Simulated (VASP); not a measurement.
TlNi2S2, 5 atoms in the cell. Symmetry: I4/mmm, No. 139, tetragonal system. Conventional cell: a = 3.792 Å, b = 3.792 Å, c = 12.770 Å, α = 90.00°, β = 90.00°, γ = 90.00°. Tl (site symmetry 4/mmm) is surrounded by 8 S at 3.22 Å. Around Ni (site symmetry -4m2) lie 4 S at 2.36 Å and 4 Ni at 2.68 Å. S (site symmetry 4mm) is surrounded by 4 Ni at 2.36 Å. 

- Program: VASP 6.6.1
- Task: single point
- Functional: PBE
- Potentials or basis: VASP PAW PBE potentials, release 64 (Tl_d, Ni, S)
- Cutoff: 520 eV
- k mesh: 10 × 10 × 10
- Occupations: fermi-dirac, width 0.05 eV
- Spin: collinear spin, ferromagnetic start
- Starting moments: [0.0, 2.5, 2.5, 0.0, 0.0] μB
- Further INCAR settings: ALGO = Fast; EDIFF = 1e-07

Potentials or basis: VASP PAW PBE potentials, release 64 (Tl_d, Ni, S).

The run is started by

```sh
$ cat potpaw_PBE.64/Tl_d/POTCAR potpaw_PBE.64/Ni/POTCAR potpaw_PBE.64/S/POTCAR > POTCAR
$ mpirun -np 1 vasp_std > vasp.out
```

Hardware: 1 thread of Intel(R) Xeon(R) Platinum 8375C CPU @ 2.90GHz (Ice Lake), on a shared host.

**Question.** How long does it take, and how much memory?

**Answer.** Wall time 53 min on 1 thread of Intel(R) Xeon(R) Platinum 8375C CPU @ 2.90GHz (Ice Lake) (shared host), peak memory 0.82 GiB. Counts: scf iterations 19, k points 102.
